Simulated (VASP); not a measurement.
# ScIn3 (Pm-3m) in VASP: a series of runs, part 2 of 2

VASP 6.6.1. Earlier steps stand in the parts before.

## Step 4: Electric field gradients, PBEsol (volume scaled by 0.98)

INCAR reads:

```
SYSTEM = ScIn3
ALGO = Normal
EDIFF = 1E-8
ENCUT = 520
GGA = PS
ISIF = 2
ISMEAR = -1
LASPH = .TRUE.
LCHARG = .FALSE.
LEFG = .TRUE.
LREAL = .FALSE.
LWAVE = .FALSE.
NBANDS = 33
NELM = 80
PREC = Accurate
SIGMA = 0.08
```

KPOINTS reads:

```
k-points
0
G
  8 8 8
  0 0 0
```

POSCAR reads:

```
ScIn3
1.0
    4.4300662122      0.0000000000      0.0000000000
    0.0000000000      4.4300662122      0.0000000000
    0.0000000000      0.0000000000      4.4300662122
Sc In
1 3
Direct
    0.0000000000      0.0000000000      0.0000000000
    0.0000000000      0.5000000000      0.5000000000
    0.5000000000      0.0000000000      0.5000000000
    0.5000000000      0.5000000000      0.0000000000
```

Potentials or basis: VASP PAW PBE potentials, release 64 (Sc_sv, In_d).

Run with:

```
$ cat potpaw_PBE.64/Sc_sv/POTCAR potpaw_PBE.64/In_d/POTCAR > POTCAR
$ mpirun -np 1 vasp_std > vasp.out
```

OUTCAR:

```text
SYSTEM = ScIn3
   EDIFF = 1E-8
   ENCUT = 520
   GGA = PS
   ISIF = 2
   ISMEAR = -1
   LASPH = .TRUE.
   LREAL = .FALSE.
   NELM = 80
   PREC = Accurate

 ion  position               nearest neighbor table
   1  0.000  0.000  0.000-   2 3.13   3 3.13   4 3.13   2 3.13   3 3.13   2 3.13   4 3.13   2 3.13
                             3 3.13   4 3.13   3 3.13   4 3.13
   2  0.000  0.500  0.500-   1 3.13   3 3.13   4 3.13   1 3.13   4 3.13   1 3.13   3 3.13   1 3.13
                             3 3.13   4 3.13   4 3.13   3 3.13
   3  0.500  0.000  0.500-   1 3.13   2 3.13   4 3.13   1 3.13   4 3.13   2 3.13   4 3.13   4 3.13
                             1 3.13   2 3.13   1 3.13   2 3.13
   4  0.500  0.500  0.000-   1 3.13   2 3.13   3 3.13   2 3.13   3 3.13   1 3.13   3 3.13   3 3.13
                             1 3.13   2 3.13   2 3.13   1 3.13
[... 1099 lines left out ...]
   1       0.000    -0.000     0.000     0.000    -0.000    -0.000
   2      97.753   -48.876   -48.876    -0.000     0.000    -0.000
   3     -48.876    97.753   -48.876     0.000     0.000    -0.000
   4     -48.876   -48.876    97.753    -0.000     0.000     0.000
---------------------------------------------------------------------

 Electric field gradients after diagonalization (V/A^2)
 (convention: |V_zz| > |V_xx| > |V_yy|)
----------------------------------------------------------------------
 ion       V_xx      V_yy      V_zz     asymmetry (V_yy - V_xx)/ V_zz
----------------------------------------------------------------------
   1      -0.000     0.000     0.000       0.217
   2     -48.876   -48.876    97.753       0.000
   3     -48.876   -48.876    97.753       0.000
   4     -48.876   -48.876    97.753       0.000
----------------------------------------------------------------------

           NMR quadrupolar parameters

 Cq : quadrupolar parameter    Cq=e*Q*V_zz/h
 eta: asymmetry parameters     (V_yy - V_xx)/ V_zz
 Q  : nuclear electric quadrupole moment in mb (millibarn)
----------------------------------------------------------------------
 ion       Cq(MHz)       eta       Q (mb)
----------------------------------------------------------------------
   1       0.000       0.217       1.000
   2       0.236       0.000       1.000
   3       0.236       0.000       1.000
   4       0.236       0.000       1.000
----------------------------------------------------------------------
```

stdout:

```text
POSCAR found type information on POSCAR ScIn
 POSCAR found :  2 types and       4 ions
 scaLAPACK will be used
 -----------------------------------------------------------------------------
|                                                                             |
|                                                                             |
|     You enforced a specific xc type in the INCAR file but a different       |
|     I HOPE YOU KNOW WHAT YOU ARE DOING!                                     |
|                                                                             |
 -----------------------------------------------------------------------------

 LDA part: xc-table for (Slater+PW92), standard interpolation
 POSCAR, INCAR and KPOINTS ok, starting setup
 FFT: planning ... GRIDC
 FFT: planning ... GRID_SOFT
 FFT: planning ... GRID
 WAVECAR not read
 entering main loop
ion   1

ion   2

ion   3

ion   4
```

Run time: 3.6 min. Hardware: 1 thread of Oxide Virtual Turin-like, shared host; peak memory 0.21 GiB.

Results:

```yaml
Free_energy: -17.0593 eV
Pressure: 1.1 GPa
Band_gap_on_the_k_mesh: zero (band 25 reaches 8.67 eV, above the bottom of band 26 at 5.37 eV)
```

Levels at points of the mesh, in eV from the Fermi level:
```tsv
k point	band 21	band 22	band 23	band 24	band 25	band 26	band 27	band 28	band 29	band 30
(0.00, 0.00, 0.00)	-2.60	-2.60	-2.05	-2.05	-2.05	1.38	1.38	1.38	2.49	2.95
(0.50, 0.00, 0.00)	-7.52	-1.51	-1.51	-0.99	-0.95	1.25	1.25	1.25	1.39	2.35
(0.50, 0.50, 0.00)	-5.99	-5.99	-4.18	-0.41	-0.41	1.11	1.58	1.64	2.04	2.99
(0.50, 0.50, 0.50)	-4.95	-4.95	-4.31	-3.09	-3.09	-3.09	1.39	1.89	1.89	2.86
```

Electric field gradients, principal values (V/Å²):
```
atom    least   middle  greatest (by size)
1 Sc    0.000    0.000               0.000
2 In  -48.876  -48.876              97.753
3 In  -48.876  -48.876              97.753
4 In  -48.876  -48.876              97.753
```

Caveat: without QUAD_EFG the Cq values of the log hold for a quadrupole moment of 1 mb, not for the nuclei; the PAW data sets were made with another functional, which shifts forces and pressure a little; spin-orbit coupling is left out, which moves the levels of the heavy elements.

## Step 5: Electric field gradients, PBEsol (volume scaled by 1.01)

INCAR reads:

```
  ALGO = Normal
  EDIFF = 1E-8
  ENCUT = 520
  GGA = PS
  ISIF = 2
  ISMEAR = -1
  LASPH = T
  LCHARG = F
  LEFG = T
  LREAL = F
  LWAVE = F
  NBANDS = 33
  NELM = 60
  PREC = Accurate
  SIGMA = 0.08
```

KPOINTS reads:

```
k-points
0
Gamma
  8 8 8
```

POSCAR reads:

```
ScIn3
1.0
    4.4748173846      0.0000000000      0.0000000000
    0.0000000000      4.4748173846      0.0000000000
    0.0000000000      0.0000000000      4.4748173846
Sc In
1 3
Direct
    0.0000000000      0.0000000000      0.0000000000
    0.0000000000      0.5000000000      0.5000000000
    0.5000000000      0.0000000000      0.5000000000
    0.5000000000      0.5000000000      0.0000000000
```

Potentials or basis: VASP PAW PBE potentials, release 64 (Sc_sv, In_d).

Run with:

```
$ cat potpaw_PBE.64/Sc_sv/POTCAR potpaw_PBE.64/In_d/POTCAR > POTCAR
$ mpirun -np 1 vasp_std > vasp.out
```

OUTCAR:

```text
EDIFF = 1E-8
   ENCUT = 520
   GGA = PS
   ISIF = 2
   ISMEAR = -1
   LASPH = T
   LREAL = F
   NELM = 60
   PREC = Accurate

 ion  position               nearest neighbor table
   1  0.000  0.000  0.000-   2 3.16   3 3.16   4 3.16   2 3.16   3 3.16   2 3.16   4 3.16   2 3.16
                             3 3.16   4 3.16   3 3.16   4 3.16
   2  0.000  0.500  0.500-   1 3.16   3 3.16   4 3.16   1 3.16   4 3.16   1 3.16   3 3.16   1 3.16
                             3 3.16   4 3.16   4 3.16   3 3.16
   3  0.500  0.000  0.500-   1 3.16   2 3.16   4 3.16   1 3.16   4 3.16   2 3.16   4 3.16   4 3.16
                             1 3.16   2 3.16   1 3.16   2 3.16
   4  0.500  0.500  0.000-   1 3.16   2 3.16   3 3.16   2 3.16   3 3.16   1 3.16   3 3.16   3 3.16
                             1 3.16   2 3.16   2 3.16   1 3.16

  LATTYP: Found a simple cubic cell.
 ALAT       =     4.4748173846

  Lattice vectors:

 A1 = (   4.4748173846,   0.0000000000,   0.0000000000)
 A2 = (   0.0000000000,   4.4748173846,   0.0000000000)
 A3 = (   0.0000000000,   0.0000000000,   4.4748173846)

Analysis of symmetry for initial positions (statically):
=====================================================================
 Subroutine PRICEL returns:
 Original cell was already a primitive cell.

 Routine SETGRP: Setting up the symmetry group for a
 simple cubic supercell.

 Subroutine GETGRP returns: Found 48 space group operations
 (whereof 48 operations were pure point group operations)
 out of a pool of 48 trial point group operations.

The static configuration has the point symmetry O_h .

Analysis of symmetry for dynamics (positions and initial velocities):
=====================================================================
[... 1031 lines left out ...]
     33      12.5565      0.00000

 [... further k-points ...]
[... 5 lines left out ...]
  --------------------------------------------------------------------------------------
  -------------------------------------------------------------------------------------
  Total       -0.5068714     -0.5068714     -0.5068714      0.0000000     -0.0000000      0.0000000
  in kB       -9.0632186     -9.0632186     -9.0632186      0.0000000     -0.0000000      0.0000000
  external PRESSURE =      -9.0632186 kB  Pullay stress =       0.0000000 kB

 VOLUME and BASIS-vectors are now :
 -----------------------------------------------------------------------------
  energy-cutoff  :      520.00
  volume of cell :       89.60
      direct lattice vectors                 reciprocal lattice vectors
     4.474817385  0.000000000  0.000000000     0.223472807  0.000000000  0.000000000
     0.000000000  4.474817385  0.000000000     0.000000000  0.223472807  0.000000000
     0.000000000  0.000000000  4.474817385     0.000000000  0.000000000  0.223472807

 POSITION                                       TOTAL-FORCE (eV/Angst)
 -----------------------------------------------------------------------------------
      0.00000      0.00000      0.00000         0.000000      0.000000      0.000000
      0.00000      2.23741      2.23741         0.000000      0.000000      0.000000
      2.23741      0.00000      2.23741         0.000000      0.000000      0.000000
      2.23741      2.23741      0.00000         0.000000      0.000000      0.000000
 -----------------------------------------------------------------------------------
    total drift:                                0.000000      0.000000      0.000000

  FREE ENERGIE OF THE ION-ELECTRON SYSTEM (eV)
  ---------------------------------------------------
  free  energy   TOTEN  =       -17.0618222080 eV

  energy  without entropy=      -17.0253542135  energy(sigma->0) =      -17.04358821

 Electric field gradients (V/A^2)
---------------------------------------------------------------------
 ion       V_xx      V_yy      V_zz      V_xy      V_xz      V_yz
---------------------------------------------------------------------
   1       0.000     0.000    -0.000    -0.000    -0.000    -0.000
   2      95.026   -47.513   -47.513     0.000     0.000     0.000
   3     -47.513    95.026   -47.513     0.000     0.000     0.000
   4     -47.513   -47.513    95.026    -0.000     0.000     0.000
---------------------------------------------------------------------

 Electric field gradients after diagonalization (V/A^2)
 (convention: |V_zz| > |V_xx| > |V_yy|)
----------------------------------------------------------------------
 ion       V_xx      V_yy      V_zz     asymmetry (V_yy - V_xx)/ V_zz
----------------------------------------------------------------------
   1       0.000     0.000    -0.000       0.339
   2     -47.513   -47.513    95.026       0.000
   3     -47.513   -47.513    95.026       0.000
   4     -47.513   -47.513    95.026       0.000
----------------------------------------------------------------------

           NMR quadrupolar parameters

 Cq : quadrupolar parameter    Cq=e*Q*V_zz/h
 eta: asymmetry parameters     (V_yy - V_xx)/ V_zz
 Q  : nuclear electric quadrupole moment in mb (millibarn)
----------------------------------------------------------------------
 ion       Cq(MHz)       eta       Q (mb)
----------------------------------------------------------------------
   1      -0.000       0.339       1.000
   2       0.230       0.000       1.000
   3       0.230       0.000       1.000
   4       0.230       0.000       1.000
----------------------------------------------------------------------
```

stdout:

```text
POSCAR found type information on POSCAR ScIn
 POSCAR found :  2 types and       4 ions
 scaLAPACK will be used
 -----------------------------------------------------------------------------
|                                                                             |
|                                                                             |
|     You enforced a specific xc type in the INCAR file but a different       |
|     I HOPE YOU KNOW WHAT YOU ARE DOING!                                     |
|                                                                             |
 -----------------------------------------------------------------------------

 LDA part: xc-table for (Slater+PW92), standard interpolation
 POSCAR, INCAR and KPOINTS ok, starting setup
 FFT: planning ... GRIDC
 FFT: planning ... GRID_SOFT
 FFT: planning ... GRID
 WAVECAR not read
 entering main loop
ion   1

ion   2

ion   3

ion   4
```

Run time: 4 min. Hardware: 1 thread of Oxide Virtual Turin-like, shared host; peak memory 0.22 GiB.

Results:

```yaml
Free_energy: -17.0618 eV
Pressure: -0.9 GPa
Band_gap_on_the_k_mesh: zero (band 25 reaches 8.32 eV, above the bottom of band 26 at 5.10 eV)
```

Electric field gradients, principal values (V/Å²):
```csv
atom,least,middle,greatest (by size)
1 Sc,0.000,0.000,0.000
2 In,-47.513,-47.513,95.026
3 In,-47.513,-47.513,95.026
4 In,-47.513,-47.513,95.026
```

Caveat: without QUAD_EFG the Cq values of the log hold for a quadrupole moment of 1 mb, not for the nuclei; the PAW data sets were made with another functional, which shifts forces and pressure a little; spin-orbit coupling is left out, which moves the levels of the heavy elements.

## Step 6: The runs side by side

```csv
cell,gap on the mesh (eV),pressure (GPa)
"a = 4.369 Å, 4 atoms",none,4.3
"a = 4.430 Å, 4 atoms",none,1.1
"a = 4.475 Å, 4 atoms",none,-0.9
```

Alike in all rows: task electric field gradients; level PBEsol; potentials or basis VASP PAW PBE potentials, release 64 (Sc_sv, In_d); no spin polarisation; k mesh 8 × 8 × 8; cutoff (eV) 520; smearing fermi-dirac 0.08 eV.

Caveats: the PAW data sets were made with another functional, which shifts forces and pressure a little; spin-orbit coupling is left out, which moves the levels of the heavy elements.

Total energies depend on the potentials used, so only differences within one code and one set of settings carry meaning.
